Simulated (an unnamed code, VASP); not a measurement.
# Cross-check of Ba2TeSe between VASP and the unnamed code, part 2 of 2

Wanted: the spread between two codes on one cell, functional and k mesh. The cell is invented: As first built, before any earlier steps moved the atoms: it takes the TePb2Se structure with some of its atoms replaced by other elements, volume scaled by an estimate. It may not be a known or stable phase. The cell comes out of the VASP series on this material, whose earlier steps may have relaxed, scaled or displaced it; both programs get it as it stands.

VASP 6.6.1 and the unnamed code.

So far. Step 2 (VASP: band structure, RPBE): The run ends at a pressure of 0.00 GPa, with forces up to 0.0086 eV/Å.

## Step 4: Differences

Known differences besides the PAW data sets themselves: the data sets hold 52 valence electrons in the unnamed code (default PAW (the set named soft_2) files) and 32 in VASP; the cutoff is 420 eV in the unnamed code and 400 eV in VASP; the unnamed code makes its cores anew for this functional, VASP keeps those of its PBE data sets; VASP leaves aspherical gradient terms in its spheres out (LASPH is not set), the unnamed code keeps them. Total energies have different zeros and are not compared.

The two programs side by side:

| quantity | unnamed code | VASP | difference |
| --- | --- | --- | --- |
| pressure (GPa) | -0.29 | 0.00 | -0.30 |
| gap over the path points (eV) | 1.931 | 1.859 | +0.072 |

Levels at points of the path, from each program's valence-band top (eV; 4 filled, then empty):

| k (reciprocal lattice) | unnamed code | VASP |
| --- | --- | --- |
| 0.000 0.000 0.000 | -1.09 -0.12 0.00 0.00 2.78 3.29 3.29 | -1.13 -0.11 0.00 0.00 2.71 3.21 3.21 |
| 0.133 0.000 0.000 | -1.06 -0.50 -0.23 -0.10 3.13 3.17 3.58 | -1.10 -0.52 -0.24 -0.11 3.07 3.11 3.52 |
| 0.300 0.000 0.000 | -0.98 -0.84 -0.58 -0.35 2.87 3.57 4.02 | -1.02 -0.89 -0.61 -0.38 2.82 3.54 3.98 |
| 0.467 0.000 0.000 | -0.96 -0.94 -0.82 -0.48 2.87 3.09 4.77 | -1.01 -0.98 -0.86 -0.52 2.83 3.06 4.75 |
| 0.500 0.037 -0.037 | -0.96 -0.96 -0.80 -0.52 2.96 3.16 4.64 | -1.01 -1.00 -0.84 -0.56 2.92 3.13 4.61 |
| 0.500 0.100 -0.100 | -0.95 -0.95 -0.74 -0.67 3.39 3.66 4.10 | -1.00 -0.99 -0.79 -0.71 3.37 3.65 4.08 |
| 0.500 0.162 -0.162 | -0.94 -0.86 -0.83 -0.78 3.48 3.71 4.09 | -0.98 -0.91 -0.88 -0.83 3.46 3.69 4.08 |
| 0.771 0.500 0.229 | -1.02 -0.81 -0.80 -0.71 3.00 3.20 4.74 | -1.07 -0.85 -0.84 -0.75 2.96 3.16 4.72 |
| 0.667 0.500 0.333 | -0.96 -0.56 -0.55 -0.48 2.76 2.94 4.11 | -1.00 -0.60 -0.58 -0.52 2.72 2.89 4.07 |
| 0.563 0.500 0.437 | -0.92 -0.73 -0.34 -0.32 3.14 3.28 3.82 | -0.96 -0.76 -0.37 -0.35 3.10 3.23 3.77 |

Among the levels compared (up to four filled and three empty ones at each point), filled levels agree within 53 meV and empty ones within 73 meV.

## Step 5: unnamed code: single point, RPBE

A single point gives forces, pressure and levels at one fixed geometry, so differences don't come from the geometry; what else differs is listed under the comparison.

The cell comes out of the VASP series on this material, whose earlier steps may have relaxed, scaled or displaced it; both programs get it as it stands.

The input, input.yaml:

```yaml
crystal:
  lattice:
    - [2.4661263638, 1.4238183138, 8.0763280829]
    - [-2.4661263638, 1.4238183138, 8.0763280829]
    - [0.0, -2.8476366275, 8.0763280829]
  atoms:
    - { symbol: Ba, position: [0.7453535018, 0.7453535018, 0.7453535018] }
    - { symbol: Ba, position: [0.2546464982, 0.2546464982, 0.2546464982] }
    - { symbol: Te, position: [0.5, 0.5, 0.5] }
    - { symbol: Se, position: [0.0, 0.0, 0.0] }
hamiltonian:
  xc: rpbe
  pseudopotentials: { kind: paw }
kpoints:
  mp_grid: { grid: [7, 7, 7] }
scf:
  occupations: { method: tetrahedron }
output:
  forces: true
  stress: true
  write_density: true
  write_potential: true
  elf: true
  volumetric_format: npy
```

Started as:

```sh
> dft run input.yaml --threads 2 --pin off --max-ram 4608MiB --backend cpu --events-out ev --progress --plain --runs-dir out
```

Numbers of over 12 decimals in the logs are rounded to 6 here.

Output:

```text
Warning: output.forces, output.stress, relax.cell or npt_langevin: where a Kohn–Sham band that disperses or a degenerate level is filled in part under the method tetrahedron, the forces or the stress that this run publishes need not agree with its energy (scf.occupations.method in the input reference, under Limitations); prefer a smearing scheme for the forces or the stress
[...]
k-point 0: bands = [... 22 lower, 4.7830, 5.7535, 5.8686, 5.8686, 8.6464, 9.1545, 9.1554, 9.1554, ... 2 higher]
  k-point 1: bands = [... 22 lower, 4.8162, 5.3257, 5.6201, 5.7513, 8.9866, 9.0736, 9.4934, 9.5191, ... 2 higher]
  k-point 2: bands = [... 22 lower, 4.8823, 5.0325, 5.3188, 5.5370, 8.7564, 9.4748, 9.8329, 10.2118, ... 2 higher]
  k-point 43: bands = [... 22 lower, 4.9165, 5.2372, 5.4927, 5.5796, 8.7556, 9.3199, 9.7308, 9.7677, ... 2 higher]
[key lines of the parts left out:]
SCF converged after 7 iterations
Free energy (F): -24390.111621 eV
Fermi energy:    5.868644 eV
P = ⅓ Tr σ = -0.2947 GPa (-2.947 kbar)
```

It took 9 s on 2 threads of Arm Neoverse V1, shared host; peak memory 0.56 GiB.

The run ends at a pressure of -0.29 GPa, with forces up to 0.0060 eV/Å.

## Step 6: VASP: single point, RPBE

The same cell, functional, mesh and smearing now go to VASP, with its own data sets and cutoff.

The input, INCAR:

```
SYSTEM = Ba2TeSe
PREC = Accurate
ENCUT = 400
EDIFF = 1E-06
NELM = 100
ISMEAR = -5
SIGMA = 0.05
LREAL = .FALSE.
ALGO = Normal
GGA = RP
NBANDS = 30
LORBIT = 11
LWAVE = .FALSE.
LCHARG = .FALSE.
KPAR = 2
NEDOS = 2001
```

The input, POSCAR:

```
Ba2TeSe
1.0
    2.4661263638      1.4238183138      8.0763280829
   -2.4661263638      1.4238183138      8.0763280829
    0.0000000000     -2.8476366275      8.0763280829
Ba Te Se
2 1 1
Direct
    0.7453535018      0.7453535018      0.7453535018
    0.2546464982      0.2546464982      0.2546464982
    0.5000000000      0.5000000000      0.5000000000
    0.0000000000      0.0000000000      0.0000000000
```

The input, KPOINTS:

```
Automatic mesh
0
Gamma
7 7 7
0 0 0
```

PAW data sets: Ba_sv, Te and Se (PBE family, release 64).

Started as:

```sh
> mpirun -np 2 vasp_std
```

Output:

```text
[banner, memory and clock lines left out]
running    2 mpi-ranks, on    1 nodes
[...]
[... a notice as in an earlier step ...]

 LDA part: xc-table for (Slater+PW92), standard interpolation
 POSCAR, INCAR and KPOINTS ok, starting setup
[...]
entering main loop
       N       E                     dE             d eps       ncg     rms          rms(c)
DAV:   1     0.172056847607E+03    0.17206E+03   -0.10746E+04  2640   0.723E+02
DAV:   2    -0.517652045403E+01   -0.17723E+03   -0.16561E+03  3592   0.163E+02
DAV:   3    -0.169709758983E+02   -0.11794E+02   -0.11693E+02  3496   0.433E+01
DAV:   4    -0.173383999916E+02   -0.36742E+00   -0.36692E+00  3944   0.660E+00
[...]
DAV:  14    -0.170010873095E+02   -0.10186E-05   -0.10410E-06  3050   0.397E-03    0.244E-03
DAV:  15    -0.170010885711E+02   -0.12616E-05   -0.22051E-06  2732   0.567E-03    0.176E-03
DAV:  16    -0.170010885619E+02    0.92198E-08   -0.18557E-07  2164   0.203E-03
   1 F= -.17001089E+02 E0= -.17001089E+02  d E =0.000000E+00
```

OUTCAR, selected parts (step 6):

```text
  Total       -0.0157219     -0.0157219      0.0216757      0.0000000      0.0000000      0.0000000
  in kB       -0.1480404     -0.1480404      0.2041030      0.0000000      0.0000000      0.0000000
  external PRESSURE =      -0.0306593 kB  Pullay stress =       0.0000000 kB

 POSITION                                       TOTAL-FORCE (eV/Angst)
 -----------------------------------------------------------------------------------
      0.00000      0.00000     18.05916        -0.000000      0.000000      0.007605
      0.00000      0.00000      6.16983        -0.000000     -0.000000     -0.007605
      0.00000      0.00000     12.11449         0.000000     -0.000000      0.000000
      0.00000      0.00000      0.00000        -0.000000     -0.000000     -0.000000
 -----------------------------------------------------------------------------------
    total drift:                               -0.000000     -0.000000      0.000000

  FREE ENERGIE OF THE ION-ELECTRON SYSTEM (eV)
  ---------------------------------------------------
  free  energy   TOTEN  =       -17.0010885619 eV

  energy  without entropy=      -17.0010885619  energy(sigma->0) =      -17.00108856

[... 1 part as in an earlier step ...]

[... 2 further parts left out ...]
[key lines of the parts left out:]
E-fermi :   1.6084
```

The run ends at a pressure of 0.00 GPa, with forces up to 0.0076 eV/Å.

## Step 7: Comparison

The two programs side by side:

| quantity | unnamed code | VASP | difference |
| --- | --- | --- | --- |
| pressure (GPa) | -0.29 | 0.00 | -0.29 |
| gap on the k mesh (eV) | 1.978 | 1.907 | +0.071 |

## Step 8: VASP: electric field gradients, RPBE

Field gradients test the density near the nuclei, where the PAW reconstruction matters most.

The input, INCAR:

```
SYSTEM = Ba2TeSe
PREC = Accurate
ENCUT = 400
EDIFF = 1E-07
NELM = 100
ISMEAR = 0
SIGMA = 0.05
LREAL = .FALSE.
ALGO = Normal
GGA = RP
NBANDS = 22
LORBIT = 11
LWAVE = .FALSE.
LCHARG = .FALSE.
KPAR = 2
LEFG = .TRUE.
LASPH = .TRUE.
```

POSCAR is that of step 6.

The input, KPOINTS:

```
Automatic mesh
0
Gamma
5 5 5
0 0 0
```

Started as:

```sh
> mpirun -np 2 vasp_std
```

Output:

```text
[... set-up lines as in an earlier step ...]
 entering main loop
       N       E                     dE             d eps       ncg     rms          rms(c)
DAV:   1     0.191360387109E+03    0.19136E+03   -0.11213E+04   836   0.984E+02
DAV:   2    -0.288164793124E+01   -0.19424E+03   -0.18543E+03  1094   0.209E+02
DAV:   3    -0.168171742829E+02   -0.13936E+02   -0.13858E+02  1146   0.605E+01
DAV:   4    -0.173364985788E+02   -0.51932E+00   -0.51886E+00  1338   0.100E+01
[...]
DAV:  15    -0.170001674238E+02   -0.45988E-06   -0.35061E-07   870   0.380E-03    0.230E-03
DAV:  16    -0.170001677451E+02   -0.32130E-06   -0.55765E-07   926   0.340E-03    0.114E-03
DAV:  17    -0.170001677149E+02    0.30210E-07   -0.79899E-08   748   0.150E-03
ion   1
     0.0000000     0.0000000     0.0000001    -0.0150766     0.0000000     0.0000246
     0.0000600     0.0000000     0.0000001    -0.0150766     0.0000000     0.0000246
     0.0000826     0.0000000     0.0000001    -0.0150766     0.0000000     0.0000246
     0.0001137     0.0000000     0.0000001    -0.0150766     0.0000000     0.0000246
[...]
0.0000000    -0.0000000     0.0000000   -19.1826352     0.0000000     0.0007197
     0.0000585    -0.0000000     0.0000000   -19.1785710     0.0000000     0.0007195
     0.0000806    -0.0000000     0.0000000   -19.1764515     0.0000000     0.0007194
     0.0001110    -0.0000000     0.0000000   -19.1731053     0.0000000     0.0007193
     0.0001528    -0.0000000     0.0000000   -19.1678458     0.0000000     0.0007191

ion   4
     0.0000000    -0.0000000     0.0000000     0.1498953     0.0000000     0.0000120
     0.0000499    -0.0000000     0.0000000     0.1498953     0.0000000     0.0000120
     0.0000687    -0.0000000     0.0000000     0.1498953     0.0000000     0.0000120
     0.0000946    -0.0000000     0.0000000     0.1498953     0.0000000     0.0000120
     0.0001302    -0.0000000     0.0000000     0.1498953     0.0000000     0.0000120

     0.0000000    -0.0000000     0.0000000    10.5001229     0.0000000     0.0004941
     0.0000499    -0.0000000     0.0000000    10.4996865     0.0000000     0.0004940
     0.0000687    -0.0000000     0.0000000    10.4994433     0.0000000     0.0004940
     0.0000946    -0.0000000     0.0000000    10.4990499     0.0000000     0.0004940
     0.0001302    -0.0000000     0.0000000    10.4984171     0.0000000     0.0004940

   1 F= -.17000168E+02 E0= -.17000168E+02  d E =-.200390E-16
```

OUTCAR, selected parts (step 8):

```text
  Total       -0.0072193     -0.0072193      0.0219596      0.0000000      0.0000000      0.0000000
  in kB       -0.0679781     -0.0679780      0.2067762      0.0000000      0.0000000      0.0000000
  external PRESSURE =       0.0236067 kB  Pullay stress =       0.0000000 kB

 POSITION                                       TOTAL-FORCE (eV/Angst)
 -----------------------------------------------------------------------------------
      0.00000      0.00000     18.05916         0.000000      0.000000      0.008287
      0.00000      0.00000      6.16983         0.000000     -0.000000     -0.008287
      0.00000      0.00000     12.11449        -0.000000      0.000000      0.000000
      0.00000      0.00000      0.00000         0.000000      0.000000      0.000000
 -----------------------------------------------------------------------------------
    total drift:                               -0.000000     -0.000000      0.000000

  FREE ENERGIE OF THE ION-ELECTRON SYSTEM (eV)
  ---------------------------------------------------
  free  energy   TOTEN  =       -17.0001677149 eV

  energy  without entropy=      -17.0001677149  energy(sigma->0) =      -17.00016771

[... 1 part as in an earlier step ...]

[... 2 further parts left out ...]
[key lines of the parts left out:]
E-fermi :   1.8731
```

The run ends at a pressure of 0.00 GPa, with forces up to 0.0083 eV/Å.

## Step 9: unnamed code: electric field gradients, RPBE

The same cell, functional, mesh and smearing now go to the unnamed code, which takes its cutoff from its data sets.

The cell comes out of the VASP series on this material, whose earlier steps may have relaxed, scaled or displaced it; both programs get it as it stands.

input.yaml, the sections that differ from step 5:

```yaml
kpoints:
  mp_grid: { grid: [5, 5, 5] }
scf:
  occupations: { method: gaussian, width: 0.05 }
  n_extra_bands: 5
output:
  forces: true
  stress: true
  eigenvalues: true
  efg: {}
# crystal, hamiltonian: as in step 5
```

Started as:

```sh
> dft run input.yaml --threads 2 --pin off --max-ram 4608MiB --backend cpu --events-out ev --progress --plain --runs-dir out
```

Output:

```text
[...]
Te, Ba: output.efg is read without spin–orbit coupling, which moves field gradients at and beside such atoms by some per cent and up to a factor of two; PAW files take it under magnetization.noncollinear and magnetization.spin_orbit
[...]
Crystal: 4 atoms, lattice volume = 170.151 Å³
[...]
k-point 0: bands = [... 22 lower, 4.7834, 5.7542, 5.8694, 5.8694, 8.6469, 9.1547, 9.1556, 9.1556, ... 1 higher]
  k-point 1: bands = [... 22 lower, 4.8426, 5.1127, 5.5028, 5.6657, 8.8831, 9.3027, 9.7760, 9.7763, ... 1 higher]
  k-point 2: bands = [... 22 lower, 4.9209, 4.9465, 5.1195, 5.4160, 8.7080, 9.1129, 10.4225, 10.6911, ... 1 higher]
  k-point 18: bands = [... 22 lower, 4.8839, 5.3209, 5.4394, 5.5961, 8.4857, 9.4411, 9.6994, 9.8357, ... 1 higher]
[key lines of the parts left out:]
SCF converged after 7 iterations
Free energy (F): -24390.110685 eV
Fermi energy:    6.879019 eV
P = ⅓ Tr σ = -0.2915 GPa (-2.915 kbar)
```

Wall time 5.4 s (2 threads); peak memory 0.56 GiB.

The run ends at a pressure of -0.29 GPa, with forces up to 0.0067 eV/Å.

## Step 10: Differences

What differs besides the data sets and the points named for the pairs above, as far as they apply: the unnamed code adds the response of the frozen cores to the gradients, VASP leaves it out. Total energies have different zeros and are not compared.

Both answers:

| quantity | unnamed code | VASP | difference |
| --- | --- | --- | --- |
| pressure (GPa) | -0.29 | 0.00 | -0.29 |
| gap on the k mesh (eV) | 2.021 | 1.951 | +0.069 |
| Vzz at Ba1 (V/Å²) | 2.1 | 2.2 | -0.1 |
| Vzz at Ba2 (V/Å²) | 2.1 | 2.2 | -0.1 |
| Vzz at Te3 (V/Å²) | 25.9 | 24.3 | +1.6 |
| Vzz at Se4 (V/Å²) | -13.9 | -13.3 | -0.6 |

## Step 11: Results

```json
{
  "difference in gap over the path points (band structure, RPBE)": "0.072 eV",
  "difference in gap on the k mesh (single point, RPBE)": "0.071 eV",
  "difference in Vzz at Te3 (electric field gradients, RPBE)": "1.6 V/Å²",
  "difference in gap on the k mesh (electric field gradients, RPBE)": "0.069 eV"
}
```

The difference in gap over the path points is 0.072 eV (band structure, RPBE), within the 0.08 eV picked in this series as the mark of a large difference. 2 further runs on this material are not shown. Differences of this kind measure data sets and numerical settings, not the functional's error against experiment.

[Lines on the potential files, build, host, timing and source positions are cut from VASP's logs without a mark.]

[Logs are printed without paths, hosts, clocks, repeated set-up lines and the standing remarks that a program may print on its own settings, such as how far it seeks lower states.]

[Hosts, paths, dates, database ids (printed as entryN), source tags and the programs' standing remarks are cut or masked in the printed files.]
